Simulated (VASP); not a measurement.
# MgZn3S4 (P-43m) in VASP: single point with PBEsol

Aim: the single point of MgZn3S4 with PBEsol.

Program: VASP 6.6.1. These are calculated values, not measurements. Logs are shortened: lines on timing, memory, paths and dates and some standing lists are left out, and cuts for length are marked.

**1. The cell of the first run**

It takes space group P-43m (No. 215, cubic). The conventional cell has a = 5.455 Å, b = 5.455 Å, c = 5.455 Å, α = 90.00°, β = 90.00°, γ = 90.00°. Mg (site symmetry -43m) has 4 S at 2.42 Å within 3.2 Å. Zn (site symmetry -42m) has 4 S at 2.34 Å within 3.1 Å. S (site symmetry 3m) has 3 Zn at 2.34 Å and 1 Mg at 2.42 Å within 3.1 Å.

**2. Single point, PBEsol**

File INCAR:

```
PREC = Accurate
ENCUT = 520
EDIFF = 1E-7
ISMEAR = 0
SIGMA = 0.01
LREAL = F
LASPH = T
NELM = 100
ALGO = Normal
ISIF = 2
LWAVE = F
LCHARG = F
GGA = PS
NBANDS = 41
```

File KPOINTS:

```
Automatic mesh
0
Gamma
  4 4 4
```

File POSCAR:

```
MgZn3S4
1.0
    5.4547990000      0.0000000000      0.0000000000
    0.0000000000      5.4547990000      0.0000000000
    0.0000000000      0.0000000000      5.4547990000
Mg Zn S
1 3 4
Direct
    0.5000000000      0.5000000000      0.5000000000
    0.0000000000      0.0000000000      0.5000000000
    0.0000000000      0.5000000000      0.0000000000
    0.5000000000      0.0000000000      0.0000000000
    0.7563350000      0.7563350000      0.2436650000
    0.7563350000      0.2436650000      0.7563350000
    0.2436650000      0.7563350000      0.7563350000
    0.2436650000      0.2436650000      0.2436650000
```

Potentials or basis: VASP PAW PBE potentials, release 64 (Mg, Zn, S).

Launch:

```bash
cat potpaw_PBE.64/Mg/POTCAR potpaw_PBE.64/Zn/POTCAR potpaw_PBE.64/S/POTCAR > POTCAR
mpirun -np 1 vasp_std > vasp.out
```

OUTCAR:

```text
PREC = Accurate
   ENCUT = 520
   EDIFF = 1E-7
   ISMEAR = 0
   LREAL = F
   LASPH = T
   NELM = 100
   ISIF = 2
   GGA = PS

 ion  position               nearest neighbor table
   1  0.500  0.500  0.500-   5 2.42   6 2.42   7 2.42   8 2.42
   2  0.000  0.000  0.500-   5 2.34   6 2.34   7 2.34   8 2.34
   3  0.000  0.500  0.000-   5 2.34   6 2.34   7 2.34   8 2.34
   4  0.500  0.000  0.000-   5 2.34   6 2.34   7 2.34   8 2.34
   5  0.756  0.756  0.244-   2 2.34   3 2.34   4 2.34   1 2.42
   6  0.756  0.244  0.756-   2 2.34   3 2.34   4 2.34   1 2.42
   7  0.244  0.756  0.756-   2 2.34   3 2.34   4 2.34   1 2.42
   8  0.244  0.244  0.244-   2 2.34   3 2.34   4 2.34   1 2.42

  LATTYP: Found a simple cubic cell.
 ALAT       =     5.4547990000

  Lattice vectors:

 A1 = (   5.4547990000,   0.0000000000,   0.0000000000)
 A2 = (   0.0000000000,   5.4547990000,   0.0000000000)
 A3 = (   0.0000000000,   0.0000000000,   5.4547990000)

Analysis of symmetry for initial positions (statically):
=====================================================================
 Subroutine PRICEL returns:
 Original cell was already a primitive cell.

 Routine SETGRP: Setting up the symmetry group for a
 simple cubic supercell.

 Subroutine GETGRP returns: Found 24 space group operations
 (whereof 24 operations were pure point group operations)
 out of a pool of 48 trial point group operations.

The static configuration has the point symmetry T_d .

Analysis of symmetry for dynamics (positions and initial velocities):
=====================================================================
 Subroutine PRICEL returns:
 Original cell was already a primitive cell.

 Routine SETGRP: Setting up the symmetry group for a
 simple cubic supercell.

 Subroutine GETGRP returns: Found 24 space group operations
 (whereof 24 operations were pure point group operations)
 out of a pool of 48 trial point group operations.

The dynamic configuration has the point symmetry T_d .

 Subroutine INISYM returns: Found 24 space group operations
 (whereof 24 operations are pure point group operations),
 and found     1 'primitive' translations

----------------------------------------------------------------------------------------

                                     Primitive cell

  volume of cell :     162.3066

  direct lattice vectors                    reciprocal lattice vectors
     5.454799000  0.000000000  0.000000000     0.183324812  0.000000000  0.000000000
     0.000000000  5.454799000  0.000000000     0.000000000  0.183324812  0.000000000
     0.000000000  0.000000000  5.454799000     0.000000000  0.000000000  0.183324812

  length of vectors
     5.454799000  5.454799000  5.454799000     0.183324812  0.183324812  0.183324812

  position of ions in fractional coordinates (direct lattice)
     0.500000000  0.500000000  0.500000000
     0.000000000  0.000000000  0.500000000
     0.000000000  0.500000000  0.000000000
     0.500000000  0.000000000  0.000000000
     0.756335000  0.756335000  0.243665000
     0.756335000  0.243665000  0.756335000
     0.243665000  0.756335000  0.756335000
     0.243665000  0.243665000  0.243665000

  ion indices of the primitive-cell ions
   primitive index   ion index
                 1           1
                 2           2
                 3           3
                 4           4
                 5           5
                 6           6
                 7           7
                 8           8

----------------------------------------------------------------------------------------

 KPOINTS: Automatic mesh

Automatic generation of k-mesh.
 Grid dimensions read from file:
 generate k-points for:    4    4    4

 Generating k-lattice:

  Cartesian coordinates                     Fractional coordinates (reciprocal lattice)
     0.045831203  0.000000000  0.000000000     0.250000000  0.000000000  0.000000000
     0.000000000  0.045831203  0.000000000     0.000000000  0.250000000  0.000000000
     0.000000000  0.000000000  0.045831203     0.000000000  0.000000000  0.250000000

  Length of vectors
     0.045831203  0.045831203  0.045831203

  Shift w.r.t. Gamma in fractional coordinates (k-lattice)
     0.000000000  0.000000000  0.000000000

 Subroutine IBZKPT returns following result:
 ===========================================

 Found     10 irreducible k-points:

 Following reciprocal coordinates:
            Coordinates               Weight
  0.000000  0.000000  0.000000      1.000000
  0.250000  0.000000  0.000000      6.000000
  0.500000  0.000000  0.000000      3.000000
  0.250000  0.250000  0.000000     12.000000
  0.500000  0.250000  0.000000     12.000000
  0.500000  0.500000  0.000000      3.000000
  0.250000  0.250000  0.250000      8.000000
  0.500000  0.250000  0.250000     12.000000
  0.500000  0.500000  0.250000      6.000000
  0.500000  0.500000  0.500000      1.000000
   k-points           NKPTS =     10   k-points in BZ     NKDIM =     10   number of bands    NBANDS=     41
   number of dos      NEDOS =    301   number of ions     NIONS =      8
   total plane-waves  NPLWV =  74088
   dimension x,y,z NGX =    42 NGY =   42 NGZ =   42
   dimension x,y,z NGXF=    84 NGYF=   84 NGZF=   84
   ions per type =               1   3   4
   NGX,Y,Z   is equivalent  to a cutoff of  12.80, 12.80, 12.80 a.u.
   NGXF,Y,Z  is equivalent  to a cutoff of  25.60, 25.60, 25.60 a.u.
 SYSTEM =  unknown system
   PREC   = accura    normal or accurate (medium, high low for compatibility)
   ISTART =      0    job   : 0-new  1-cont  2-samecut
   ICHARG =      2    charge: 1-file 2-atom 10-const
   ISPIN  =      1    spin polarized calculation?
   LNONCOLLINEAR =      F non collinear calculations
   LSORBIT =      F    spin-orbit coupling
   LASPH  =      T    aspherical Exc in radial PAW
   ENCUT  =  520.0 eV  38.22 Ry    6.18 a.u.  10.14 10.14 10.14*2*pi/ulx,y,z
   NELM   =    100;   NELMIN=  2; NELMDL= -5     # of ELM steps
   EDIFF  = 0.1E-06   stopping-criterion for ELM
   LREAL  =      F    real-space projection
   EDIFFG = 0.1E-05   stopping-criterion for IOM
   NSW    =      0    number of steps for IOM
   IBRION =     -1    ionic relax: 0-MD 1-quasi-New 2-CG
   NFREE  =      0    steps in history (QN), initial steepest desc. (CG)
   ISIF   =      2    stress and relaxation
   ISYM   =      2    0-nonsym 1-usesym 2-fastsym
   POTIM  = 0.5000    time-step for ionic-motion
   TEBEG  =    0.0;   TEEND  =   0.0 temperature during run
   PSTRESS=    0.0 pullay stress
   NELECT =      62.0000    total number of electrons
   NUPDOWN=      -1.0000    fix difference up-down
   EMIN   =  10.00;   EMAX   =-10.00  energy-range for DOS
   EFERMI =   0.00;   METHOD = LEGACY
   ISMEAR =     0;   SIGMA  =   0.01  broadening in eV -4-tet -1-fermi 0-gaus
   EFERMI_NEDOS =   21; number of points for ismear=-14 and -15
   IALGO  =     38    algorithm
   IMIX   =      4    mixing-type and parameters
     AMIX     =   0.40;   BMIX     =  1.00
     AMIX_MAG =   1.60;   BMIX_MAG =  1.00
  volume/ion in A,a.u.               =      20.29       136.91
  Fermi-wavevector in a.u.,A,eV,Ry     =   1.187846  2.244703 19.197508  1.410977
  Thomas-Fermi vector in A             =   2.323988
   LORBIT       =      0    0 simple, 1 ext, 2 COOP (PROOUT), +10 PAW based schemes
   GGA     = PS    functional components
   LHFCALC =     F    Hartree Fock is set to
   AEXX    =    0.0000 exact exchange contribution
   IVDW    =     0    specifies the selected vdW correction
   LEPSILON=     F    determine dielectric tensor
   LRPA    =     F    only Hartree local field effects (RPA)
 non-spin polarized calculation
 Gauss-broadening in eV      SIGMA  =   0.01
  energy-cutoff  :      520.00
  volume of cell :      162.31
 maximum number of plane-waves:      4416
 NGX is ok and might be reduce to    42
   NGX = 21   NGY = 21   NGZ = 21

 number of electron      61.9999890 magnetization

 Free energy of the ion-electron system (eV)
  ---------------------------------------------------
  ext. energy  EPLUGINS =         0.00000000
  ---------------------------------------------------
  free energy    TOTEN  =       -31.58753526 eV

  energy without entropy =      -31.58753526  energy(sigma->0) =      -31.58753526

 E-fermi :   1.9028     XC(G=0):  -9.5386

 val. band max:        1.8230775798   @ k =   0.0000   0.0000   0.0000
 cond. band min:       4.0715497408   @ k =   0.0000   0.0000   0.0000
 fundamental gap:      2.2484721609
 Fermi energy:         1.9028196990

 k-point     1 :       0.0000    0.0000    0.0000
  band No.  band energies     occupation
      1     -10.9004      2.00000
      2      -9.6997      2.00000
      3      -9.6997      2.00000
      4      -9.6997      2.00000
      5      -4.2482      2.00000
      6      -4.2444      2.00000
[... 33 lines left out ...]
     40       8.5581      0.00000
     41       8.5581      0.00000

 k-point     2 :       0.2500    0.0000    0.0000
  band No.  band energies     occupation
      1     -10.7521      2.00000
      2      -9.9028      2.00000
      3      -9.6962      2.00000
      4      -9.6962      2.00000
      5      -4.2715      2.00000
      6      -4.2351      2.00000
[... 33 lines left out ...]
     40       9.1148      0.00000
     41       9.1148      0.00000

 k-point     3 :       0.5000    0.0000    0.0000
  band No.  band energies     occupation
      1     -10.4241      2.00000
      2     -10.2840      2.00000
      3      -9.6927      2.00000
      4      -9.6927      2.00000
      5      -4.2960      2.00000
      6      -4.2653      2.00000
[... 259 lines left out ...]
      2     -10.0294      2.00000
      3     -10.0294      2.00000
      4      -9.9402      2.00000
      5      -4.2284      2.00000
      6      -4.2284      2.00000
[... 33 lines left out ...]
     40       8.9817      0.00000
     41       9.1086      0.00000

 k-point    10 :       0.5000    0.5000    0.5000
  band No.  band energies     occupation
      1     -10.0153      2.00000
      2     -10.0153      2.00000
      3     -10.0153      2.00000
      4      -9.9576      2.00000
      5      -4.2357      2.00000
      6      -4.2357      2.00000
[... 33 lines left out ...]
     40       8.7103      0.00000
     41       9.1446      0.00000

------------------------ aborting loop because EDIFF is reached ----------------------------------------

  FORCE on cell =-STRESS in cart. coord.  units (eV):
  Direction    XX          YY          ZZ          XY          YZ          ZX
  --------------------------------------------------------------------------------------
  -------------------------------------------------------------------------------------
  Total       -0.8667895     -0.8667895     -0.8667895      0.0000000     -0.0000000     -0.0000000
  in kB       -8.5563383     -8.5563383     -8.5563383      0.0000000     -0.0000000     -0.0000000
  external PRESSURE =      -8.5563383 kB  Pullay stress =       0.0000000 kB

 VOLUME and BASIS-vectors are now :
 -----------------------------------------------------------------------------
  energy-cutoff  :      520.00
  volume of cell :      162.31
      direct lattice vectors                 reciprocal lattice vectors
     5.454799000  0.000000000  0.000000000     0.183324812  0.000000000  0.000000000
     0.000000000  5.454799000  0.000000000     0.000000000  0.183324812  0.000000000
     0.000000000  0.000000000  5.454799000     0.000000000  0.000000000  0.183324812

 POSITION                                       TOTAL-FORCE (eV/Angst)
 -----------------------------------------------------------------------------------
      2.72740      2.72740      2.72740        -0.000000      0.000000     -0.000000
      0.00000      0.00000      2.72740        -0.000000      0.000000     -0.000000
      0.00000      2.72740      0.00000        -0.000000      0.000000     -0.000000
      2.72740      0.00000      0.00000        -0.000000      0.000000     -0.000000
      4.12566      4.12566      1.32914         0.042271      0.042271     -0.042271
      4.12566      1.32914      4.12566         0.042271     -0.042271      0.042271
      1.32914      4.12566      4.12566        -0.042271      0.042271      0.042271
      1.32914      1.32914      1.32914        -0.042271     -0.042271     -0.042271
 -----------------------------------------------------------------------------------
    total drift:                                0.000000      0.000000      0.000000

  FREE ENERGIE OF THE ION-ELECTRON SYSTEM (eV)
  ---------------------------------------------------
  free  energy   TOTEN  =       -31.5875352567 eV

  energy  without entropy=      -31.5875352567  energy(sigma->0) =      -31.58753526
```

Run time: 46 s. Hardware: 1 thread of AMD EPYC 9R45 (Zen 5), shared host; peak memory 0.24 GiB.

What came out:

| Property | Result |
| --- | --- |
| Free energy | -31.5875 eV |
| Pressure | -0.9 GPa |
| Largest force | 0.073 eV/Å |
| Band gap on the k mesh | 2.25 eV, direct |

Forces on the atoms (eV/Å):
```
Mg   0.000  0.000  0.000
Zn   0.000  0.000  0.000
Zn   0.000  0.000  0.000
Zn   0.000  0.000  0.000
S    0.042  0.042 -0.042
S    0.042 -0.042  0.042
S   -0.042  0.042  0.042
S   -0.042 -0.042 -0.042
```

Caveat: the PAW data sets were made with another functional, which shifts forces and pressure a little.
